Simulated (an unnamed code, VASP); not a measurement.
# Cross-check of EuCuSF between VASP and the unnamed code, part 2 of 2

Wanted: the spread between two codes on one cell, functional and k mesh.

VASP 6.6.1 and the unnamed code.

So far. Step 2 (unnamed code: single point, PBEsol, DFT+U): The run ends at a pressure of 14.47 GPa, with forces up to 7.7 eV/Å.

In doubt: warnings of the run leave room for a lower electronic state, so energies may not be the lowest and differences between runs may mislead.

### 3. VASP: single point, PBEsol, DFT+U

Level of this step: PBEsol, DFT+U (Cu d 3 eV, Eu f 7 eV), spin-polarised from an antiferromagnetic start; plane waves and PAW (Eu, Cu, S, F) (VASP).

The same cell, functional, mesh and smearing now go to VASP, with its own data sets and cutoff.

Lines of VASP's logs that name or quote its potential files are left out.

INCAR reads:

```
SYSTEM = EuCuSF
PREC = Normal
ENCUT = 480
EDIFF = 1E-06
NELM = 150
ISMEAR = 0
SIGMA = 0.05
LREAL = .FALSE.
ALGO = Normal
GGA = PS
NBANDS = 57
ISPIN = 2
MAGMOM = 7 -7 0.6 -0.6 0 0 0 0
LDAU = .TRUE.
LDAUTYPE = 2
LDAUL = 3 2 -1 -1
LDAUU = 7 3 0 0
LDAUJ = 0 0 0 0
LDAUPRINT = 1
LASPH = .TRUE.
LMAXMIX = 6
AMIX = 0.2
BMIX = 1E-04
AMIX_MAG = 0.8
BMIX_MAG = 1E-04
LORBIT = 11
LWAVE = .FALSE.
LCHARG = .FALSE.
KPAR = 2
```

POSCAR reads:

```
EuCuSF
1.0
    3.9490000000      0.0000000000      0.0000000000
    0.0000000000      3.9490000000      0.0000000000
    0.0000000000      0.0000000000      8.6420000000
Eu Cu S F
2 2 2 2
Direct
    0.0000000000      0.5000000000      0.8292000000
    0.5000000000      0.0000000000      0.1708000000
    0.0000000000      0.0000000000      0.0000000000
    0.5000000000      0.5000000000      0.0000000000
    0.0000000000      0.5000000000      0.3354000000
    0.5000000000      0.0000000000      0.6646000000
    0.0000000000      0.0000000000      0.5000000000
    0.5000000000      0.5000000000      0.5000000000
```

KPOINTS reads:

```
Automatic mesh
0
Gamma
4 4 2
0 0 0
```

The projector-augmented-wave data sets are Eu, Cu, S and F (PBE family, release 64).

Started as:

```sh
mpirun -np 2 vasp_std
```

Numbers of over 12 decimals in the logs are rounded to 6 here.

Log:

```text
[banner, memory and clock lines left out]
running    2 mpi-ranks, on    1 nodes
 distrk:  each k-point on    1 cores,    2 groups
 distr:  one band on    1 cores,    1 groups

 POSCAR found type information on POSCAR EuCuS F
 POSCAR found :  4 types and       8 ions
|                                                                             |
|               ----> ADVICE to this user running VASP <----                  |
|                                                                             |
|     You enforced a specific xc type in the INCAR file but a different       |
|     [... a line on the potential file left out ...]
|     I HOPE YOU KNOW WHAT YOU ARE DOING!                                     |
|                                                                             |

 LDA part: xc-table for (Slater+PW92), standard interpolation
 POSCAR, INCAR and KPOINTS ok, starting setup
 FFT: planning ... GRIDC
 FFT: planning ... GRID_SOFT
 FFT: planning ... GRID
 WAVECAR not read
 entering main loop
       N       E                     dE             d eps       ncg     rms          rms(c)
DAV:   1     0.851370362522E+03    0.85137E+03   -0.29276E+04  6273   0.566E+03
DAV:   2     0.231975766441E+03   -0.61939E+03   -0.53738E+03  5305   0.722E+02
DAV:   3     0.132116386285E+02   -0.21876E+03   -0.20365E+03  5694   0.297E+02
DAV:   4    -0.211966949897E+02   -0.34408E+02   -0.32962E+02  6658   0.125E+02
DAV:   5    -0.274466211937E+02   -0.62499E+01   -0.61701E+01  8014   0.461E+01    0.154E+02
DAV:   6    -0.384768733401E+02   -0.11030E+02   -0.20870E+01  8130   0.759E+01    0.659E+01
DAV:   7    -0.414506661142E+02   -0.29738E+01   -0.12258E+01  7933   0.576E+01    0.497E+01
DAV:   8    -0.488981007819E+02   -0.74474E+01   -0.13153E+01  8100   0.110E+02    0.439E+01
DAV:   9    -0.401048847258E+02    0.87932E+01   -0.93079E+00  7988   0.516E+01    0.263E+01
DAV:  10    -0.397335871111E+02    0.37130E+00   -0.21517E+00  8160   0.127E+01    0.250E+01
DAV:  11    -0.396616933598E+02    0.71894E-01   -0.16052E+00  8008   0.223E+01    0.190E+01
DAV:  12    -0.392387835968E+02    0.42291E+00   -0.72081E-01  7896   0.164E+01    0.737E+00
DAV:  13    -0.392964755493E+02   -0.57692E-01   -0.16557E+00  7746   0.224E+01    0.813E+00
DAV:  14    -0.391609529978E+02    0.13552E+00   -0.26862E-01  7928   0.113E+01    0.206E+00
[...]
DAV:  22    -0.391675612562E+02   -0.80554E-04   -0.76353E-04  7888   0.185E-01    0.331E-01
DAV:  23    -0.391675777496E+02   -0.16493E-04   -0.35820E-04  7824   0.186E-01    0.816E-02
DAV:  24    -0.391675885224E+02   -0.10773E-04   -0.19898E-04  7816   0.120E-01    0.144E-01
DAV:  25    -0.391675975131E+02   -0.89907E-05   -0.11352E-04  7712   0.117E-01    0.330E-02
DAV:  26    -0.391676002524E+02   -0.27393E-05   -0.57099E-05  7800   0.593E-02    0.228E-02
DAV:  27    -0.391676027486E+02   -0.24962E-05   -0.30489E-05  7184   0.311E-02    0.163E-02
DAV:  28    -0.391676041333E+02   -0.13847E-05   -0.14125E-05  6824   0.308E-02    0.144E-02
DAV:  29    -0.391676042654E+02   -0.13210E-06   -0.35338E-06  4080   0.222E-02
   1 F= -.39167604E+02 E0= -.39161063E+02  d E =-.130830E-01  mag=    -0.0000
```

Parts of OUTCAR (step 3):

```text
ion  position               nearest neighbor table
   1  0.000  0.500  0.829-   3 2.47   4 2.47   3 2.47   4 2.47   6 3.13   6 3.13   6 3.13   6 3.13

  LATTYP: Found a simple tetragonal cell.
 ALAT       =     3.9490000000
 C/A-ratio  =     2.1884021271

 Subroutine GETGRP returns: Found 16 space group operations
 (whereof  8 operations were pure point group operations)

The static configuration has the point symmetry D_2d.
 The point group associated with its full space group is D_4h.

 Found     18 irreducible k-points:

   k-points           NKPTS =     18   k-points in BZ     NKDIM =     18   number of bands    NBANDS=     57

   dimension x,y,z NGX =    24 NGY =   24 NGZ =   48
   dimension x,y,z NGXF=    48 NGYF=   48 NGZF=   96

   ENCUT  =  480.0 eV  35.28 Ry    5.94 a.u.   7.05  7.05 15.44*2*pi/ulx,y,z

   NELECT =      82.0000    total number of electrons

 k-points in reciprocal lattice and weights: Automatic mesh
   0.00000000  0.00000000  0.00000000       0.031
   0.25000000  0.00000000  0.00000000       0.062
   0.00000000  0.25000000  0.00000000       0.062
   0.50000000  0.00000000  0.00000000       0.031
   0.00000000  0.50000000  0.00000000       0.031
   0.25000000  0.25000000  0.00000000       0.125
   0.50000000  0.25000000  0.00000000       0.062
  -0.25000000  0.50000000  0.00000000       0.062
   0.50000000  0.50000000  0.00000000       0.031
[...]
-0.25000000  0.50000000  0.50000000       0.062
   0.50000000  0.50000000  0.50000000       0.031

atom =   1  type =  1  l = 3

 onsite density matrix

spin component  1

  0.9632  0.0000  0.0055  0.0000  0.0000  0.0000  0.0000
  0.0000  0.9610  0.0000  0.0000  0.0000  0.0000  0.0000
  0.0055  0.0000  0.9675  0.0000  0.0000  0.0000  0.0000
  0.0000  0.0000  0.0000  0.9586  0.0000 -0.0000  0.0000
  0.0000  0.0000  0.0000  0.0000  0.9675  0.0000 -0.0055
  0.0000  0.0000  0.0000 -0.0000  0.0000  0.9603  0.0000
  0.0000  0.0000  0.0000  0.0000 -0.0055  0.0000  0.9632

spin component  2

  0.0026  0.0000  0.0000  0.0000  0.0000  0.0000  0.0000
  0.0000  0.0042  0.0000  0.0000  0.0000  0.0000  0.0000
  0.0000  0.0000  0.0031  0.0000  0.0000  0.0000  0.0000
  0.0000  0.0000  0.0000  0.0023  0.0000 -0.0000  0.0000
  0.0000  0.0000  0.0000  0.0000  0.0031  0.0000 -0.0000
  0.0000  0.0000  0.0000 -0.0000  0.0000  0.0054  0.0000
  0.0000  0.0000  0.0000  0.0000 -0.0000  0.0000  0.0026

 occupancies and eigenvectors

  o =  0.0023  v =  0.0000  0.0000  0.0000  0.0000  0.0000  0.0000  0.0000  0.0000  0.0000  0.0000  1.0000 -0.0000  0.0001 -0.0000      0.0000  0.0000  0.0000  0.0000  0.0000  0.0000  0.0000  0.0000  0.0000  0.0000  0.0000  0.0000  0.0000  0.0000
  o =  0.0026  v =  0.0000  0.0000  0.0000  0.0000  0.0000  0.0000  0.0000 -0.9974  0.0000  0.0714  0.0000  0.0000  0.0000  0.0000      0.0000  0.0000  0.0000  0.0000  0.0000  0.0000  0.0000  0.0000  0.0000  0.0000  0.0000  0.0000  0.0000  0.0000
  o =  0.0026  v =  0.0000  0.0000  0.0000  0.0000  0.0000  0.0000  0.0000  0.0000  0.0000  0.0000 -0.0000 -0.0702  0.0000 -0.9975      0.0000  0.0000  0.0000  0.0000  0.0000  0.0000  0.0000  0.0000  0.0000  0.0000  0.0000  0.0000  0.0000  0.0000
  o =  0.0031  v =  0.0000  0.0000  0.0000  0.0000  0.0000  0.0000  0.0000 -0.0714  0.0000 -0.9974  0.0000  0.0000  0.0000  0.0000      0.0000  0.0000  0.0000  0.0000  0.0000  0.0000  0.0000  0.0000  0.0000  0.0000  0.0000  0.0000  0.0000  0.0000
  o =  0.0031  v =  0.0000  0.0000  0.0000  0.0000  0.0000  0.0000  0.0000  0.0000  0.0000  0.0000 -0.0000 -0.9975  0.0000  0.0702      0.0000  0.0000  0.0000  0.0000  0.0000  0.0000  0.0000  0.0000  0.0000  0.0000  0.0000  0.0000  0.0000  0.0000
  o =  0.0042  v =  0.0000  0.0000  0.0000  0.0000  0.0000  0.0000  0.0000  0.0000 -1.0000  0.0000  0.0000  0.0000  0.0000  0.0000      0.0000  0.0000  0.0000  0.0000  0.0000  0.0000  0.0000  0.0000  0.0000  0.0000  0.0000  0.0000  0.0000  0.0000
  o =  0.0054  v =  0.0000  0.0000  0.0000  0.0000  0.0000  0.0000  0.0000  0.0000  0.0000  0.0000 -0.0001  0.0000  1.0000 -0.0000      0.0000  0.0000  0.0000  0.0000  0.0000  0.0000  0.0000  0.0000  0.0000  0.0000  0.0000  0.0000  0.0000  0.0000
  o =  0.9586  v =  0.0000  0.0000  0.0000  1.0000  0.0000  0.0001  0.0000  0.0000  0.0000  0.0000  0.0000  0.0000  0.0000  0.0000      0.0000  0.0000  0.0000  0.0000  0.0000  0.0000  0.0000  0.0000  0.0000  0.0000  0.0000  0.0000  0.0000  0.0000
  o =  0.9595  v = -0.8259  0.0000  0.5639  0.0000  0.0000  0.0000  0.0000  0.0000  0.0000  0.0000  0.0000  0.0000  0.0000  0.0000      0.0000  0.0000  0.0000  0.0000  0.0000  0.0000  0.0000  0.0000  0.0000  0.0000  0.0000  0.0000  0.0000  0.0000
[...]
o =  0.9437  v =  0.0000  0.0000  0.0000  0.0000  0.0000  0.0000  0.0000 -0.0500  0.0000  0.9987      0.0000  0.0000  0.0000  0.0000  0.0000  0.0000  0.0000  0.0000  0.0000  0.0000
  o =  0.9437  v =  0.0000  0.0000 -0.0500  0.0000 -0.9987  0.0000  0.0000  0.0000  0.0000  0.0000      0.0000  0.0000  0.0000  0.0000  0.0000  0.0000  0.0000  0.0000  0.0000  0.0000
  o =  0.9471  v =  0.0000  0.0000  0.0000  0.0000  0.0000  0.0000  1.0000  0.0000  0.0000  0.0000      0.0000  0.0000  0.0000  0.0000  0.0000  0.0000  0.0000  0.0000  0.0000  0.0000
  o =  0.9471  v =  0.0000  0.0000  0.0000 -1.0000  0.0000  0.0000  0.0000  0.0000  0.0000  0.0000      0.0000  0.0000  0.0000  0.0000  0.0000  0.0000  0.0000  0.0000  0.0000  0.0000
  o =  0.9505  v =  0.0000  0.0000  0.0000  0.0000  0.0000  0.0000  0.0000  0.0000  1.0000 -0.0000      0.0000  0.0000  0.0000  0.0000  0.0000  0.0000  0.0000  0.0000  0.0000  0.0000
  o =  0.9505  v =  0.0000  1.0000  0.0000  0.0000  0.0000  0.0000  0.0000  0.0000  0.0000  0.0000      0.0000  0.0000  0.0000  0.0000  0.0000  0.0000  0.0000  0.0000  0.0000  0.0000

 average (electrostatic) potential at core
       1 -36.8325       2 -36.8325       3 -67.4951       4 -67.4951       5 -88.0190
       6 -88.0190       7 -74.7238       8 -74.7238

 E-fermi :   3.4849

 spin component 1
 k-point     1 :       0.0000    0.0000    0.0000
  band No.  band energies     occupation
    ...
     36       2.3090      1.00000
     37       2.4064      1.00000
     38       3.0345      1.00000
     39       3.0345      1.00000
     40       3.0502      1.00000
     41       3.7976      0.00000
     42       3.7976      0.00000
     43       4.0104      0.00000
     44       4.9877      0.00000
     45       5.2824      0.00000
    ...

 k-point     2 :       0.2500    0.0000    0.0000
  band No.  band energies     occupation
    ...
     37       2.4348      1.00000
     38       2.6360      1.00000
     39       2.9129      1.00000
     40       3.0365      1.00000
     41       3.4540      0.80849
     42       3.6033      0.00040
     43       3.7900      0.00000
     44       5.5146      0.00000
     45       5.5692      0.00000
     46       5.8148      0.00000
    ...

 k-point     3 :       0.0000    0.2500    0.0000
  band No.  band energies     occupation
    ...
     37       2.4348      1.00000
     38       2.6360      1.00000
     39       2.9129      1.00000
     40       3.0365      1.00000
     41       3.4540      0.80848
     42       3.6033      0.00040
     43       3.7900      0.00000
     44       5.5146      0.00000
     45       5.5692      0.00000
     46       5.8148      0.00000
    ...

 k-point     4 :       0.5000    0.0000    0.0000
  band No.  band energies     occupation
    ...
     37       2.4441      1.00000
     38       2.7092      1.00000
     39       2.7584      1.00000
     40       3.0515      1.00000
     41       3.2745      1.00000
     42       3.6963      0.00000
     43       3.7733      0.00000
     44       5.7436      0.00000
     45       6.0598      0.00000
     46       6.7868      0.00000
    ...

 k-point     5 :       0.0000    0.5000    0.0000
  band No.  band energies     occupation
    ...
     37       2.4441      1.00000
     38       2.7092      1.00000
     39       2.7584      1.00000
     40       3.0516      1.00000
     41       3.2744      1.00000
     42       3.6963      0.00000
     43       3.7733      0.00000
     44       5.7436      0.00000
     45       6.0598      0.00000
     46       6.7868      0.00000
    ...

 k-point     6 :       0.2500    0.2500    0.0000
  band No.  band energies     occupation
    ...
     38       2.8653      1.00000
     39       2.8821      1.00000
     40       3.0763      1.00000
     41       3.2792      1.00000
     42       3.4837      0.51281
     43       3.8390      0.00000
     44       4.6503      0.00000
     45       6.4644      0.00000
     46       6.7824      0.00000
     47       7.0697      0.00000
    ...

  Total       12.0755896     12.0753191      7.7449618      0.0000000      0.0000000      0.0000000
  in kB      143.5589916    143.5557755     92.0749169      0.0000000      0.0000000      0.0000000
  external PRESSURE =     126.3965613 kB  Pullay stress =       0.0000000 kB

  energy-cutoff  :      480.00
  volume of cell :      134.77
      direct lattice vectors                 reciprocal lattice vectors
     3.949000000  0.000000000  0.000000000     0.253228665  0.000000000  0.000000000
     0.000000000  3.949000000  0.000000000     0.000000000  0.253228665  0.000000000
     0.000000000  0.000000000  8.642000000     0.000000000  0.000000000  0.115713955

 POSITION                                       TOTAL-FORCE (eV/Angst)
 -----------------------------------------------------------------------------------
      0.00000      1.97450      7.16595         0.000000      0.000000     -7.429254
      1.97450      0.00000      1.47605         0.000000      0.000000      7.429254
      0.00000      0.00000      0.00000         0.000000      0.000000      0.000001
      1.97450      1.97450      0.00000         0.000000      0.000000     -0.000001
      0.00000      1.97450      2.89853         0.000000      0.000000     -2.458343
      1.97450      0.00000      5.74347         0.000000      0.000000      2.458343
      0.00000      0.00000      4.32100         0.000000      0.000000     -0.000003
      1.97450      1.97450      4.32100         0.000000      0.000000      0.000003
 -----------------------------------------------------------------------------------
    total drift:                                0.000000     -0.000000      0.000000

  FREE ENERGIE OF THE ION-ELECTRON SYSTEM (eV)
  ---------------------------------------------------
  free  energy   TOTEN  =       -39.1676042654 eV

  energy  without entropy=      -39.1545212645  energy(sigma->0) =      -39.16106276

 total charge
# of ion       s       p       d       f       tot
--------------------------------------------------
    1        2.070   5.747   0.500   6.755  15.071
    2        2.070   5.747   0.500   6.755  15.071
    3        0.641   0.257   9.341   0.000  10.239
    4        0.641   0.257   9.341   0.000  10.239
    5        1.407   2.059   0.000   0.000   3.467
    6        1.407   2.059   0.000   0.000   3.467
    7        1.766   4.193   0.000   0.000   5.959
    8        1.766   4.193   0.000   0.000   5.959
--------------------------------------------------
tot         11.767  24.513  19.681  13.509  69.469

 magnetization (x)
# of ion       s       p       d       f       tot
--------------------------------------------------
    1       -0.002  -0.086   0.090   6.710   6.713
    2        0.002   0.086  -0.090  -6.710  -6.713
    3       -0.000  -0.000   0.000   0.000  -0.000
    4        0.000   0.000  -0.000   0.000   0.000
    5        0.008   0.179   0.000   0.000   0.187
    6       -0.008  -0.179   0.000   0.000  -0.187
    7        0.000   0.000   0.000   0.000   0.000
    8       -0.000  -0.000   0.000   0.000  -0.000
--------------------------------------------------
tot          0.000   0.000   0.000   0.000   0.000

[... 1 further part left out ...]
```

The run ends at a pressure of 12.64 GPa, with forces up to 7.4 eV/Å.

### 4. Comparison

Known differences besides the PAW data sets themselves: U acts on the PAW sphere in VASP and on atomic orbitals in the unnamed code, so only states and trends compare; the data sets hold 98 valence electrons in the unnamed code (default PAW (the set named soft_2) files) and 82 in VASP; the cutoff is 420 eV in the unnamed code and 480 eV in VASP (PREC = Normal); the unnamed code makes its cores anew for this functional, VASP keeps those of its PBE data sets; site moments are counted in spheres of each program's own size. Total energies have different zeros and are not compared.

The two programs side by side:

```csv
quantity,unnamed code,VASP,difference
pressure (GPa),14.47,12.64,+1.83
moment on Eu1 (μB),6.66,6.71,-0.05
moment on Eu2 (μB),-6.66,-6.71,+0.05
moment on S6 (μB),-0.23,-0.19,-0.04
moment on S5 (μB),0.23,0.19,+0.04
```

Forces (eV/Å; atoms numbered as in POSCAR):

```csv
atom,"unnamed code x, y, z","VASP x, y, z"
Eu1,"0.000, 0.000, -7.745","0.000, 0.000, -7.429"
Eu2,"0.000, 0.000, 7.745","0.000, 0.000, 7.429"
Cu3,"0.000, 0.000, 0.000","0.000, 0.000, 0.000"
Cu4,"0.000, 0.000, 0.000","0.000, 0.000, 0.000"
S5,"0.000, 0.000, -2.334","0.000, 0.000, -2.458"
S6,"0.000, 0.000, 2.335","0.000, 0.000, 2.458"
F7,"0.000, 0.000, 0.000","0.000, 0.000, 0.000"
F8,"0.000, 0.000, 0.000","0.000, 0.000, 0.000"
```

The forces differ by 98 meV/Å r.m.s., which is 4.3 % of the r.m.s. force of 2.26 eV/Å (both taken over all components). The unnamed code's pressure holds a Pulay correction of 0.26 GPa; VASP's holds none.

### 5. Summary of results

```json
{"difference in moment on Eu1 (single point, PBEsol, DFT+U)": "-0.054 μB"}
```

What this shows: The difference in moment on Eu1 is -0.054 μB (single point, PBEsol, DFT+U). How closely two codes agree says nothing of how well the functional describes the real material.

[Lines on the potential files, build, host, timing and source positions are cut from VASP's logs without a mark.]

[Logs are printed without paths, hosts, clocks, repeated set-up lines and the standing remarks that a program may print on its own settings, such as how far it seeks lower states.]

[Hosts, paths, dates, database ids (printed as entryN), source tags and the programs' standing remarks are cut or masked in the printed files.]
